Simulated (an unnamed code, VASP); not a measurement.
# SiO2: VASP beside the unnamed code

One calculation is typed for both programs; each brings its own data sets. How far apart do they land? The cell is taken from a series of runs on this material, whose earlier steps may have relaxed, scaled, displaced or heated it; both programs get it as it stands.

Program: the unnamed code. Level of theory: plane waves, with VASP 6.6.1 beside it; PBEsol. Results are calculated unless marked as measured.

## 1. Starting point

Symmetry: Ama2, No. 40, orthorhombic system. The conventional cell has a = 8.332 Å, b = 8.832 Å, c = 5.007 Å, α = 90.00°, β = 90.00°, γ = 90.00°. Si has 4 O at 1.62 Å nearest. Nearest to O lie 2 Si at 1.62 Å. O has 2 Si at 1.62 Å nearest. Farther neighbours and most contacts between anions are not listed.

Coordinates:

```cif
data_structure
_symmetry_space_group_name_H-M 'Ama2'
_symmetry_Int_Tables_number 40
_cell_length_a 8.3321
_cell_length_b 8.8320
_cell_length_c 5.0073
_cell_angle_alpha 90.000
_cell_angle_beta 90.000
_cell_angle_gamma 90.000
_cell_volume 368.48
loop_
_atom_site_label
_atom_site_type_symbol
_atom_site_symmetry_multiplicity
_atom_site_Wyckoff_symbol
_atom_site_fract_x
_atom_site_fract_y
_atom_site_fract_z
_atom_site_occupancy
Si1 Si 8 c 0.43734 0.33535 0.99547 1
O1 O 4 a 0.50000 0.00000 0.39766 1
O2 O 8 c 0.04174 0.21622 0.75242 1
O3 O 4 b 0.75000 0.15760 0.57956 1
```

## 2. VASP: relaxation of cell and atoms, PBEsol

The relaxed volume is the usual yardstick between codes: in a stiff, nearly cubic crystal its relative difference is about their pressure difference at one cell divided by the bulk modulus.

Lines of VASP's logs that name or quote its potential files are left out.

INCAR reads:

```
SYSTEM = SiO2
PREC = Accurate
ENCUT = 600
EDIFF = 1E-07
NELM = 120
ISMEAR = 0
SIGMA = 0.01
LREAL = .FALSE.
ALGO = Normal
GGA = PS
NBANDS = 44
LORBIT = 11
LWAVE = .FALSE.
LCHARG = .FALSE.
ISIF = 3
IBRION = 2
NSW = 80
EDIFFG = -0.005
LASPH = .TRUE.
GGA_COMPAT = .FALSE.
NELMIN = 4
EFERMI = MIDGAP
KPAR = 2
```

POSCAR reads:

```
SiO2
1.0
    8.3321340000      0.0000000000      0.0000000000
    0.0000000000      4.4159770000      2.5036500000
    0.0000000000     -4.4159770000      2.5036500000
Si O
4 8
Direct
    0.9373436625      0.6691779243      0.3398752581
    0.4373437825      0.3398752581      0.6691779243
    0.5626562175      0.6691779243      0.3398752581
    0.0626562175      0.3398752581      0.6691779243
    0.0000000000      0.6023417810      0.6023417810
    0.5417398472      0.0313602489      0.4638052095
    0.2499999400      0.2628463979      0.5780387098
    0.4582601528      0.4638052095      0.0313602489
    0.7499999400      0.5780387098      0.2628463979
    0.0417398472      0.4638052095      0.0313602489
    0.5000000000      0.6023417810      0.6023417810
    0.9582601528      0.0313602489      0.4638052095
```

KPOINTS reads:

```
Automatic mesh
0
Gamma
4 6 6
0 0 0
```

The projector-augmented-wave data sets are Si and O (PBE family, release 64).

Command:

```
> mpirun -np 2 vasp_std
```

Numbers of over 12 decimals in the logs are rounded to 6 here.

Output:

```text
[banner, memory and clock lines left out]
running    2 mpi-ranks, on    1 nodes
 distrk:  each k-point on    1 cores,    2 groups
 distr:  one band on    1 cores,    1 groups

 POSCAR found type information on POSCAR SiO
 POSCAR found :  2 types and      12 ions
|                                                                             |
|               ----> ADVICE to this user running VASP <----                  |
|                                                                             |
|     You enforced a specific xc type in the INCAR file but a different       |
|     [... a line on the potential file left out ...]
|     I HOPE YOU KNOW WHAT YOU ARE DOING!                                     |
|                                                                             |

 LDA part: xc-table for (Slater+PW92), standard interpolation
 POSCAR, INCAR and KPOINTS ok, starting setup
 FFT: planning ... GRIDC
 FFT: planning ... GRID_SOFT
 FFT: planning ... GRID
 WAVECAR not read
 entering main loop
       N       E                     dE             d eps       ncg     rms          rms(c)
DAV:   1     0.444652299829E+03    0.44465E+03   -0.34951E+04  3432   0.147E+03
DAV:   2    -0.737822699006E+02   -0.51843E+03   -0.50180E+03  4424   0.322E+02
DAV:   3    -0.110157856291E+03   -0.36376E+02   -0.36200E+02  4232   0.907E+01
DAV:   4    -0.110673252567E+03   -0.51540E+00   -0.51437E+00  4328   0.118E+01
DAV:   5    -0.110682865631E+03   -0.96131E-02   -0.96056E-02  4232   0.158E+00    0.286E+01
DAV:   6    -0.988808221918E+02    0.11802E+02   -0.45214E+01  3988   0.306E+01    0.139E+01
DAV:   7    -0.987718088483E+02    0.10901E+00   -0.12741E+00  4128   0.471E+00    0.505E+00
DAV:   8    -0.987245179019E+02    0.47291E-01   -0.66507E-02  4232   0.162E+00    0.187E+00
DAV:   9    -0.987324163451E+02   -0.78984E-02   -0.32440E-02  3760   0.108E+00    0.365E-01
DAV:  10    -0.987386149276E+02   -0.61986E-02   -0.71971E-03  3868   0.369E-01    0.131E-01
DAV:  11    -0.987388426085E+02   -0.22768E-03   -0.18423E-03  4080   0.217E-01    0.358E-02
DAV:  12    -0.987389076581E+02   -0.65050E-04   -0.69341E-05  3844   0.423E-02    0.268E-02
DAV:  13    -0.987389326166E+02   -0.24959E-04   -0.25300E-05  3848   0.245E-02    0.431E-03
DAV:  14    -0.987389342381E+02   -0.16215E-05   -0.10522E-06  4152   0.518E-03    0.163E-03
DAV:  15    -0.987389344250E+02   -0.18687E-06   -0.14905E-07  3072   0.229E-03    0.856E-04
DAV:  16    -0.987389344478E+02   -0.22796E-07   -0.75208E-08  2896   0.139E-03
   1 F= -.98738934E+02 E0= -.98738934E+02  d E =-.987389E+02
 curvature:   0.00 expect dE= 0.000E+00 dE for cont linesearch  0.000E+00
 trial: gam= 0.00000 g(F)=  0.435E-04 g(S)=  0.691E-03 ort = 0.000E+00 (trialstep = 0.100E+01)
 search vector abs. value=  0.734E-03
 bond charge predicted
       N       E                     dE             d eps       ncg     rms          rms(c)
DAV:   1    -0.987416714527E+02   -0.27370E-02   -0.71550E-02  3956   0.156E+00    0.438E-01
DAV:   2    -0.987388569035E+02    0.28145E-02   -0.10252E-02  4052   0.510E-01    0.771E-02
DAV:   3    -0.987388104564E+02    0.46447E-04   -0.38984E-04  3824   0.901E-02    0.435E-02
DAV:   4    -0.987387914335E+02    0.19023E-04   -0.15634E-05  4280   0.206E-02    0.227E-02
DAV:   5    -0.987387828456E+02    0.85879E-05   -0.10002E-05  4052   0.144E-02    0.592E-03
DAV:   6    -0.987387823371E+02    0.50850E-06   -0.25938E-07  3128   0.304E-03    0.165E-03
DAV:   7    -0.987387819435E+02    0.39364E-06   -0.96322E-08  2672   0.162E-03    0.448E-04
DAV:   8    -0.987387819995E+02   -0.56022E-07   -0.22817E-08  2468   0.907E-04
   2 F= -.98738782E+02 E0= -.98738782E+02  d E =0.152448E-03
 trial-energy change:    0.000152  1 .order    0.000144   -0.000734    0.001022
 step:   0.4109(harm=  0.4182)  dis= 0.00026  next Energy=   -98.739085 (dE=-0.150E-03)
 bond charge predicted
       N       E                     dE             d eps       ncg     rms          rms(c)
DAV:   1    -0.987400746178E+02   -0.12927E-02   -0.24843E-02  3924   0.922E-01    0.258E-01
DAV:   2    -0.987391044171E+02    0.97020E-03   -0.35505E-03  4020   0.300E-01    0.456E-02
DAV:   3    -0.987390893463E+02    0.15071E-04   -0.13625E-04  3820   0.533E-02    0.254E-02
DAV:   4    -0.987390840129E+02    0.53334E-05   -0.55915E-06  4272   0.123E-02    0.131E-02
DAV:   5    -0.987390831320E+02    0.88087E-06   -0.33339E-06  4080   0.833E-03    0.351E-03
DAV:   6    -0.987390836627E+02   -0.53069E-06   -0.82781E-08  2508   0.179E-03    0.851E-04
DAV:   7    -0.987390838966E+02   -0.23384E-06   -0.36526E-08  2680   0.104E-03    0.214E-04
DAV:   8    -0.987390838869E+02    0.96570E-08   -0.92079E-09  2240   0.626E-04
   3 F= -.98739084E+02 E0= -.98739084E+02  d E =-.149439E-03
 curvature:  -0.21 expect dE=-0.154E-05 dE for cont linesearch -0.313E-07
 trial: gam=-0.00421 g(F)=  0.527E-05 g(S)=  0.212E-05 ort = 0.105E-04 (trialstep = 0.882E+00)
 search vector abs. value=  0.731E-05
 reached required accuracy - stopping structural energy minimisation
```

Parts of OUTCAR (step 2):

```text
ion  position               nearest neighbor table
   1  0.937  0.669  0.340-   9 1.62  12 1.62  10 1.62   5 1.62   4 3.09   4 3.10   4 3.10   3 3.12

  LATTYP: Found a base centered orthorhombic cell.
 ALAT       =     5.0073000000
 B/A-ratio  =     1.7638156292
 C/A-ratio  =     1.6639973638

 Subroutine GETGRP returns: Found  4 space group operations
 (whereof  2 operations were pure point group operations)

The static configuration has the point symmetry C_2 .
 The point group associated with its full space group is C_2v.

 Found     39 irreducible k-points:

   k-points           NKPTS =     39   k-points in BZ     NKDIM =     39   number of bands    NBANDS=     44

   dimension x,y,z NGX =    70 NGY =   42 NGZ =   42
   dimension x,y,z NGXF=   140 NGYF=   84 NGZF=   84

   ENCUT  =  600.0 eV  44.10 Ry    6.64 a.u.  16.64 10.14 10.14*2*pi/ulx,y,z

   NELECT =      64.0000    total number of electrons

 k-points in reciprocal lattice and weights: Automatic mesh
   0.00000000  0.00000000  0.00000000       0.007
   0.25000000  0.00000000  0.00000000       0.014
   0.50000000  0.00000000  0.00000000       0.007
   0.00000000  0.16666667  0.00000000       0.028
   0.25000000  0.16666667  0.00000000       0.056
   0.50000000  0.16666667  0.00000000       0.028
   0.00000000  0.33333333  0.00000000       0.028
   0.25000000  0.33333333  0.00000000       0.056
   0.50000000  0.33333333  0.00000000       0.028
[...]
0.25000000  0.50000000  0.50000000       0.014
   0.50000000  0.50000000  0.50000000       0.007

 average (electrostatic) potential at core
       1 -87.8083       2 -87.8083       3 -87.8083       4 -87.8083       5 -73.9040
       6 -73.8914       7 -73.9136       8 -73.8914       9 -73.9136      10 -73.8914
      11 -73.9040      12 -73.8914

 E-fermi :   2.2825

 k-point     1 :       0.0000    0.0000    0.0000
  band No.  band energies     occupation
    ...
     28      -1.2715      2.00000
     29      -1.2488      2.00000
     30      -0.8949      2.00000
     31      -0.6662      2.00000
     32      -0.5623      2.00000
     33       5.1273      0.00000
     34       7.3336      0.00000
     35       8.1190      0.00000
     36       8.3223      0.00000
     37       8.4514      0.00000
    ...

 k-point     2 :       0.2500    0.0000    0.0000
  band No.  band energies     occupation
    ...
     28      -1.2617      2.00000
     29      -1.1572      2.00000
     30      -0.9106      2.00000
     31      -0.6766      2.00000
     32      -0.6066      2.00000
     33       5.3626      0.00000
     34       6.7617      0.00000
     35       8.3095      0.00000
     36       8.3915      0.00000
     37       8.7879      0.00000
    ...

 k-point     3 :       0.5000    0.0000    0.0000
  band No.  band energies     occupation
    ...
     28      -1.2795      2.00000
     29      -0.9927      2.00000
     30      -0.9927      2.00000
     31      -0.6744      2.00000
     32      -0.6744      2.00000
     33       5.9723      0.00000
     34       5.9723      0.00000
     35       8.4112      0.00000
     36       8.4112      0.00000
     37       8.9931      0.00000
    ...

  Total        0.0184523      0.0112132     -0.0077793      0.0000000      0.0000000      0.0000000
  in kB        0.1602725      0.0973953     -0.0675696      0.0000000      0.0000000      0.0000000
  external PRESSURE =       0.0633661 kB  Pullay stress =       0.0000000 kB

  energy-cutoff  :      600.00
  volume of cell :      184.46
      direct lattice vectors                 reciprocal lattice vectors
     8.335390003  0.000000000  0.000000000     0.119970391  0.000000000  0.000000000
     0.000000000  4.417842247  2.504579840     0.000000000  0.113177423  0.199634283
     0.000000000 -4.417842247  2.504579840     0.000000000 -0.113177423  0.199634283

 POSITION                                       TOTAL-FORCE (eV/Angst)
 -----------------------------------------------------------------------------------
      7.81309      1.45479      2.52720         0.001054     -0.001594      0.000483
      3.64539     -1.45479      2.52720         0.001054      0.001594      0.000483
      4.69000      1.45479      2.52720        -0.001054     -0.001594      0.000483
      0.52230     -1.45479      2.52720        -0.001054      0.001594      0.000483
      0.00000      0.00000      3.01749         0.000000     -0.000000     -0.001978
      4.51576     -1.91035      1.24017        -0.001736     -0.003278     -0.001227
      2.08385     -1.39242      2.10592         0.000000      0.000633      0.003466
      3.81963      1.91035      1.24017         0.001736      0.003278     -0.001227
      6.25154      1.39242      2.10592         0.000000     -0.000633      0.003466
      0.34807      1.91035      1.24017        -0.001736      0.003278     -0.001227
      4.16770      0.00000      3.01749         0.000000     -0.000000     -0.001978
      7.98732     -1.91035      1.24017         0.001736     -0.003278     -0.001227
 -----------------------------------------------------------------------------------
    total drift:                                0.001022      0.000007      0.000114

  FREE ENERGIE OF THE ION-ELECTRON SYSTEM (eV)
  ---------------------------------------------------
  free  energy   TOTEN  =       -98.7390838869 eV

  energy  without entropy=      -98.7390838869  energy(sigma->0) =      -98.73908389

 reached required accuracy - stopping structural energy minimisation

 total charge
# of ion       s       p       d       tot
------------------------------------------
    1        0.645   0.999   0.000   1.644
    2        0.645   0.999   0.000   1.644
    3        0.645   0.999   0.000   1.644
    4        0.645   0.999   0.000   1.644
    5        1.541   3.681   0.000   5.222
    6        1.540   3.685   0.000   5.225
    7        1.539   3.687   0.000   5.226
    8        1.540   3.685   0.000   5.225
    9        1.539   3.687   0.000   5.226
   10        1.540   3.685   0.000   5.225
   11        1.541   3.681   0.000   5.222
   12        1.540   3.685   0.000   5.225
--------------------------------------------------
tot         14.901  33.472   0.000  48.373

[... 3 further parts left out ...]
```

CONTCAR:

```
SiO2
   1.00000000000000
     8.3353900026343695    0.0000000000000000    0.0000000000000000
     0.0000000000000000    4.4178422473477603    2.5045798398285535
     0.0000000000000000   -4.4178422473477603    2.5045798398285535
  Si              O
     4     8
Direct
     0.9373390529169603    0.6691651845581619    0.3398664138199424
     0.4373391729169631    0.3398664138199424    0.6691651845581619
     0.5626608270830369    0.6691651845581619    0.3398664138199424
     0.0626608270830369    0.3398664138199424    0.6691651845581619
     0.0000000000000000    0.6023946956604233    0.6023946956604233
     0.5417576721261210    0.0313729137894208    0.4637897792370048
     0.2499999400000021    0.2628235664843193    0.5780044106857802
     0.4582423278738790    0.4637897792370048    0.0313729137894208
     0.7499999400000021    0.5780044106857802    0.2628235664843193
     0.0417576721261211    0.4637897792370048    0.0313729137894208
     0.5000000000000000    0.6023946956604233    0.6023946956604233
     0.9582423278738790    0.0313729137894208    0.4637897792370048
```

(Part 1 of 2 ends here.)

[Lines on the potential files, build, host, timing and source positions are cut from VASP's logs without a mark.]

[Logs are printed without paths, hosts, clocks, repeated set-up lines and the standing remarks that a program may print on its own settings, such as how far it seeks lower states.]

[Hosts, paths, dates, database ids (printed as entryN), source tags and the programs' standing remarks are cut or masked in the printed files.]

[VASP runs that did not converge can be left out without a line of their own.]
